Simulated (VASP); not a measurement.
# GaPt (P2_13) in VASP: single point with PBEsol

Aim: the single point of GaPt with PBEsol.

Program: VASP 6.6.1. These are calculated values, not measurements. Logs are shortened: lines on timing, memory, paths and dates and some standing lists are left out, and cuts for length are marked.

### 1 The structure

Symmetry: P2_13, No. 198, cubic system. Conventional cell: a = 4.903 Å, b = 4.903 Å, c = 4.903 Å, α = 90.00°, β = 90.00°, γ = 90.00°. Ga (site symmetry 3) is surrounded by 7 Pt at 2.59 to 2.67 Å. Pt (site symmetry 3) has 7 Ga at 2.59 to 2.67 Å as nearest neighbours.

The cell is a database's computed one.

### 2 Single point, PBEsol

Input file INCAR:

```
ALGO = Fast
EDIFF = 1E-6
ENCUT = 520
GGA = PS
ISIF = 2
ISMEAR = 0
LASPH = True
LCHARG = False
LREAL = False
LWAVE = False
NBANDS = 56
NELM = 100
PREC = Accurate
SIGMA = 0.1
```

Input file KPOINTS:

```
k-points
0
Gamma
  8 8 8
```

Input file POSCAR:

```
GaPt
1.0
    4.9025213985      0.0000000000      0.0000000000
    0.0000000000      4.9025213985      0.0000000000
    0.0000000000      0.0000000000      4.9025213985
Ga Pt
4 4
Direct
    0.0931697373      0.0931697373      0.0931697373
    0.4068302627      0.9068302627      0.5931697373
    0.9068302627      0.5931697373      0.4068302627
    0.5931697373      0.4068302627      0.9068302627
    0.3981862089      0.3981862089      0.3981862089
    0.1018137911      0.6018137911      0.8981862089
    0.6018137911      0.8981862089      0.1018137911
    0.8981862089      0.1018137911      0.6018137911
```

Potentials or basis: VASP PAW PBE potentials, release 64 (Ga_d, Pt).

Launch:

```bash
cat potpaw_PBE.64/Ga_d/POTCAR potpaw_PBE.64/Pt/POTCAR > POTCAR
mpirun -np 1 vasp_std > vasp.out
```

OUTCAR:

```text
EDIFF = 1E-6
   ENCUT = 520
   GGA = PS
   ISIF = 2
   ISMEAR = 0
   LASPH = True
   LREAL = False
   NELM = 100
   PREC = Accurate

 ion  position               nearest neighbor table
   1  0.093  0.093  0.093-   5 2.59   6 2.59   7 2.59   8 2.59   6 2.67   8 2.67   7 2.67
   2  0.407  0.907  0.593-   6 2.59   5 2.59   7 2.59   8 2.59   7 2.67   5 2.67   8 2.67
   3  0.907  0.593  0.407-   7 2.59   6 2.59   5 2.59   8 2.59   8 2.67   6 2.67   5 2.67
   4  0.593  0.407  0.907-   8 2.59   6 2.59   7 2.59   5 2.59   6 2.67   5 2.67   7 2.67
   5  0.398  0.398  0.398-   1 2.59   2 2.59   3 2.59   4 2.59   2 2.67   4 2.67   3 2.67   6 3.02
                             7 3.02   8 3.02   6 3.02   7 3.02   8 3.02
   6  0.102  0.602  0.898-   2 2.59   1 2.59   3 2.59   4 2.59   3 2.67   1 2.67   4 2.67   8 3.02
                             5 3.02   5 3.02   8 3.02   7 3.02   7 3.02
   7  0.602  0.898  0.102-   3 2.59   2 2.59   1 2.59   4 2.59   4 2.67   2 2.67   1 2.67   8 3.02
                             5 3.02   8 3.02   5 3.02   6 3.02   6 3.02
   8  0.898  0.102  0.602-   4 2.59   2 2.59   3 2.59   1 2.59   2 2.67   1 2.67   3 2.67   7 3.02
                             5 3.02   7 3.02   6 3.02   6 3.02   5 3.02

  LATTYP: Found a simple cubic cell.
 ALAT       =     4.9025213985

  Lattice vectors:

 A1 = (   4.9025213985,   0.0000000000,   0.0000000000)
 A2 = (   0.0000000000,   4.9025213985,   0.0000000000)
 A3 = (   0.0000000000,   0.0000000000,   4.9025213985)

Analysis of symmetry for initial positions (statically):
=====================================================================
 Subroutine PRICEL returns:
 Original cell was already a primitive cell.

 Routine SETGRP: Setting up the symmetry group for a
 simple cubic supercell.

 Subroutine GETGRP returns: Found 12 space group operations
 (whereof  3 operations were pure point group operations)
 out of a pool of 48 trial point group operations.

The static configuration has the point symmetry C_3 .
 The point group associated with its full space group is T   .

Analysis of symmetry for dynamics (positions and initial velocities):
=====================================================================
 Subroutine PRICEL returns:
 Original cell was already a primitive cell.

 Routine SETGRP: Setting up the symmetry group for a
 simple cubic supercell.

 Subroutine GETGRP returns: Found 12 space group operations
 (whereof  3 operations were pure point group operations)
 out of a pool of 48 trial point group operations.

The dynamic configuration has the point symmetry C_3 .
 The point group associated with its full space group is T   .

 Subroutine INISYM returns: Found 12 space group operations
 (whereof  3 operations are pure point group operations),
 and found     1 'primitive' translations

----------------------------------------------------------------------------------------

                                     Primitive cell

  volume of cell :     117.8307

  direct lattice vectors                    reciprocal lattice vectors
     4.902521399  0.000000000  0.000000000     0.203976672  0.000000000  0.000000000
     0.000000000  4.902521399  0.000000000     0.000000000  0.203976672  0.000000000
     0.000000000  0.000000000  4.902521399     0.000000000  0.000000000  0.203976672

  length of vectors
     4.902521399  4.902521399  4.902521399     0.203976672  0.203976672  0.203976672

  position of ions in fractional coordinates (direct lattice)
     0.093169737  0.093169737  0.093169737
     0.406830263  0.906830263  0.593169737
     0.906830263  0.593169737  0.406830263
     0.593169737  0.406830263  0.906830263
     0.398186209  0.398186209  0.398186209
     0.101813791  0.601813791  0.898186209
     0.601813791  0.898186209  0.101813791
     0.898186209  0.101813791  0.601813791

  ion indices of the primitive-cell ions
   primitive index   ion index
                 1           1
                 2           2
                 3           3
                 4           4
                 5           5
                 6           6
                 7           7
                 8           8

----------------------------------------------------------------------------------------

 KPOINTS: k-points

Automatic generation of k-mesh.
 Grid dimensions read from file:
 generate k-points for:    8    8    8

 Generating k-lattice:

  Cartesian coordinates                     Fractional coordinates (reciprocal lattice)
     0.025497084  0.000000000  0.000000000     0.125000000  0.000000000  0.000000000
     0.000000000  0.025497084  0.000000000     0.000000000  0.125000000  0.000000000
     0.000000000  0.000000000  0.025497084     0.000000000  0.000000000  0.125000000

  Length of vectors
     0.025497084  0.025497084  0.025497084

  Shift w.r.t. Gamma in fractional coordinates (k-lattice)
     0.000000000  0.000000000  0.000000000

 Subroutine IBZKPT returns following result:
 ===========================================

 Found     45 irreducible k-points:

 Following reciprocal coordinates:
            Coordinates               Weight
  0.000000  0.000000  0.000000      1.000000
  0.125000  0.000000  0.000000      6.000000
  0.250000  0.000000  0.000000      6.000000
  0.375000  0.000000  0.000000      6.000000
  0.500000  0.000000  0.000000      3.000000
  0.125000  0.125000  0.000000     12.000000
[... 16 lines left out ...]
  0.250000  0.125000  0.125000     24.000000
  0.375000  0.125000  0.125000     24.000000
 [... further k-points ...]
   k-points           NKPTS =     45   k-points in BZ     NKDIM =     45   number of bands    NBANDS=     56
   number of dos      NEDOS =    301   number of ions     NIONS =      8
   total plane-waves  NPLWV =  46656
   dimension x,y,z NGX =    36 NGY =   36 NGZ =   36
   dimension x,y,z NGXF=    72 NGYF=   72 NGZF=   72
   ions per type =               4   4
   NGX,Y,Z   is equivalent  to a cutoff of  12.21, 12.21, 12.21 a.u.
   NGXF,Y,Z  is equivalent  to a cutoff of  24.42, 24.42, 24.42 a.u.
 SYSTEM =  unknown system
   PREC   = accura    normal or accurate (medium, high low for compatibility)
   ISTART =      0    job   : 0-new  1-cont  2-samecut
   ICHARG =      2    charge: 1-file 2-atom 10-const
   ISPIN  =      1    spin polarized calculation?
   LNONCOLLINEAR =      F non collinear calculations
   LSORBIT =      F    spin-orbit coupling
   LASPH  =      T    aspherical Exc in radial PAW
   ENCUT  =  520.0 eV  38.22 Ry    6.18 a.u.   9.12  9.12  9.12*2*pi/ulx,y,z
   NELM   =    100;   NELMIN=  2; NELMDL= -5     # of ELM steps
   EDIFF  = 0.1E-05   stopping-criterion for ELM
   LREAL  =      F    real-space projection
   EDIFFG = 0.1E-04   stopping-criterion for IOM
   NSW    =      0    number of steps for IOM
   IBRION =     -1    ionic relax: 0-MD 1-quasi-New 2-CG
   NFREE  =      0    steps in history (QN), initial steepest desc. (CG)
   ISIF   =      2    stress and relaxation
   ISYM   =      2    0-nonsym 1-usesym 2-fastsym
   POTIM  = 0.5000    time-step for ionic-motion
   TEBEG  =    0.0;   TEEND  =   0.0 temperature during run
   PSTRESS=    0.0 pullay stress
   NELECT =      92.0000    total number of electrons
   NUPDOWN=      -1.0000    fix difference up-down
   EMIN   =  10.00;   EMAX   =-10.00  energy-range for DOS
   EFERMI =   0.00;   METHOD = LEGACY
   ISMEAR =     0;   SIGMA  =   0.10  broadening in eV -4-tet -1-fermi 0-gaus
   EFERMI_NEDOS =   21; number of points for ismear=-14 and -15
   IALGO  =     68    algorithm
   IMIX   =      4    mixing-type and parameters
     AMIX     =   0.40;   BMIX     =  1.00
     AMIX_MAG =   1.60;   BMIX_MAG =  1.00
  volume/ion in A,a.u.               =      14.73        99.40
  Fermi-wavevector in a.u.,A,eV,Ry     =   1.507479  2.848722 30.919144  2.272493
  Thomas-Fermi vector in A             =   2.618060
   LORBIT       =      0    0 simple, 1 ext, 2 COOP (PROOUT), +10 PAW based schemes
   GGA     = PS    functional components
   LHFCALC =     F    Hartree Fock is set to
   AEXX    =    0.0000 exact exchange contribution
   IVDW    =     0    specifies the selected vdW correction
   LEPSILON=     F    determine dielectric tensor
   LRPA    =     F    only Hartree local field effects (RPA)
 non-spin polarized calculation
 RMM-DIIS sequential band-by-band and
 Gauss-broadening in eV      SIGMA  =   0.10
  energy-cutoff  :      520.00
  volume of cell :      117.83
 maximum number of plane-waves:      3196
   NGX = 19   NGY = 19   NGZ = 19

 number of electron      91.9999987 magnetization

 Free energy of the ion-electron system (eV)
  ---------------------------------------------------
  ext. energy  EPLUGINS =         0.00000000
  ---------------------------------------------------
  free energy    TOTEN  =       -46.54806407 eV

  energy without entropy =      -46.53889546  energy(sigma->0) =      -46.54347977

 E-fermi :   9.6561     XC(G=0): -13.1004

 val. band max:        9.6249448612   @ k =   0.3750   0.3750   0.0000
 cond. band min:       9.6641680586   @ k =   0.5000   0.3750   0.0000
 fundamental gap:      0.0392231975
 Fermi energy:         9.6560822576

 k-point     1 :       0.0000    0.0000    0.0000
  band No.  band energies     occupation
      1      -5.3159      2.00000
      2      -5.3159      2.00000
      3      -5.3159      2.00000
      4      -5.2990      2.00000
      5      -5.2990      2.00000
      6      -5.2990      2.00000
[... 48 lines left out ...]
     55      14.6321      0.00000
     56      14.6342      0.00000

 k-point     2 :       0.1250    0.0000    0.0000
  band No.  band energies     occupation
      1      -5.3242      2.00000
      2      -5.3204      2.00000
      3      -5.3120      2.00000
      4      -5.3018      2.00000
      5      -5.2995      2.00000
      6      -5.2872      2.00000
[... 48 lines left out ...]
     55      14.8366      0.00000
     56      15.4159      0.00000

 k-point     3 :       0.2500    0.0000    0.0000
  band No.  band energies     occupation
      1      -5.3348      2.00000
      2      -5.3242      2.00000
      3      -5.3106      2.00000
      4      -5.3036      2.00000
      5      -5.2965      2.00000
      6      -5.2704      2.00000
[... 1172 lines left out ...]
 k-point    23 :       0.2500    0.1250    0.1250
  band No.  band energies     occupation
      1      -5.3395      2.00000
      2      -5.3283      2.00000
      3      -5.3203      2.00000
      4      -5.3073      2.00000
      5      -5.2764      2.00000
      6      -5.2648      2.00000
[... 48 lines left out ...]
     55      15.1382      0.00000
     56      15.7243      0.00000

 k-point    24 :       0.3750    0.1250    0.1250
  band No.  band energies     occupation
      1      -5.3421      2.00000
      2      -5.3317      2.00000
      3      -5.3179      2.00000
      4      -5.3029      2.00000
      5      -5.2814      2.00000
      6      -5.2650      2.00000
[... 48 lines left out ...]
     55      15.2541      0.00000
     56      16.1330      0.00000

 [... further k-points ...]

------------------------ aborting loop because EDIFF is reached ----------------------------------------

  FORCE on cell =-STRESS in cart. coord.  units (eV):
  Direction    XX          YY          ZZ          XY          YZ          ZX
  --------------------------------------------------------------------------------------
  -------------------------------------------------------------------------------------
  Total        0.0735669      0.0735669      0.0735669     -0.0000000     -0.0000000      0.0000000
  in kB        1.0003102      1.0003102      1.0003102     -0.0000000     -0.0000000      0.0000000
  external PRESSURE =       1.0003102 kB  Pullay stress =       0.0000000 kB

 VOLUME and BASIS-vectors are now :
 -----------------------------------------------------------------------------
  energy-cutoff  :      520.00
  volume of cell :      117.83
      direct lattice vectors                 reciprocal lattice vectors
     4.902521399  0.000000000  0.000000000     0.203976672  0.000000000  0.000000000
     0.000000000  4.902521399  0.000000000     0.000000000  0.203976672  0.000000000
     0.000000000  0.000000000  4.902521399     0.000000000  0.000000000  0.203976672

 POSITION                                       TOTAL-FORCE (eV/Angst)
 -----------------------------------------------------------------------------------
      0.45677      0.45677      0.45677         0.000521      0.000521      0.000521
      1.99449      4.44575      2.90803        -0.000521     -0.000521      0.000521
      4.44575      2.90803      1.99449        -0.000521      0.000521     -0.000521
      2.90803      1.99449      4.44575         0.000521     -0.000521     -0.000521
      1.95212      1.95212      1.95212         0.002360      0.002360      0.002360
      0.49914      2.95040      4.40338        -0.002360     -0.002360      0.002360
      2.95040      4.40338      0.49914        -0.002360      0.002360     -0.002360
      4.40338      0.49914      2.95040         0.002360     -0.002360     -0.002360
 -----------------------------------------------------------------------------------
    total drift:                                0.000001      0.000000     -0.000000

  FREE ENERGIE OF THE ION-ELECTRON SYSTEM (eV)
  ---------------------------------------------------
  free  energy   TOTEN  =       -46.5480640742 eV

  energy  without entropy=      -46.5388954644  energy(sigma->0) =      -46.54347977
```

Wall time 3.2 min (1 thread of Intel Xeon Platinum 8488C (Sapphire Rapids), shared host); peak memory 0.36 GiB.

Results:

```
Free energy            : -46.5481 eV
Pressure               : 0.1 GPa
Largest force          : 0.004 eV/Å
Band gap on the k mesh : none (metal or under the smearing width)
```

Forces on the atoms (eV/Å):
```
Ga   0.001  0.001  0.001
Ga  -0.001 -0.001  0.001
Ga  -0.001  0.001 -0.001
Ga   0.001 -0.001 -0.001
Pt   0.002  0.002  0.002
Pt  -0.002 -0.002  0.002
Pt  -0.002  0.002 -0.002
Pt   0.002 -0.002 -0.002
```

Caveat: the PAW data sets were made with another functional, which shifts forces and pressure a little. The run has no spin-orbit coupling, so splittings on Pt are missing.
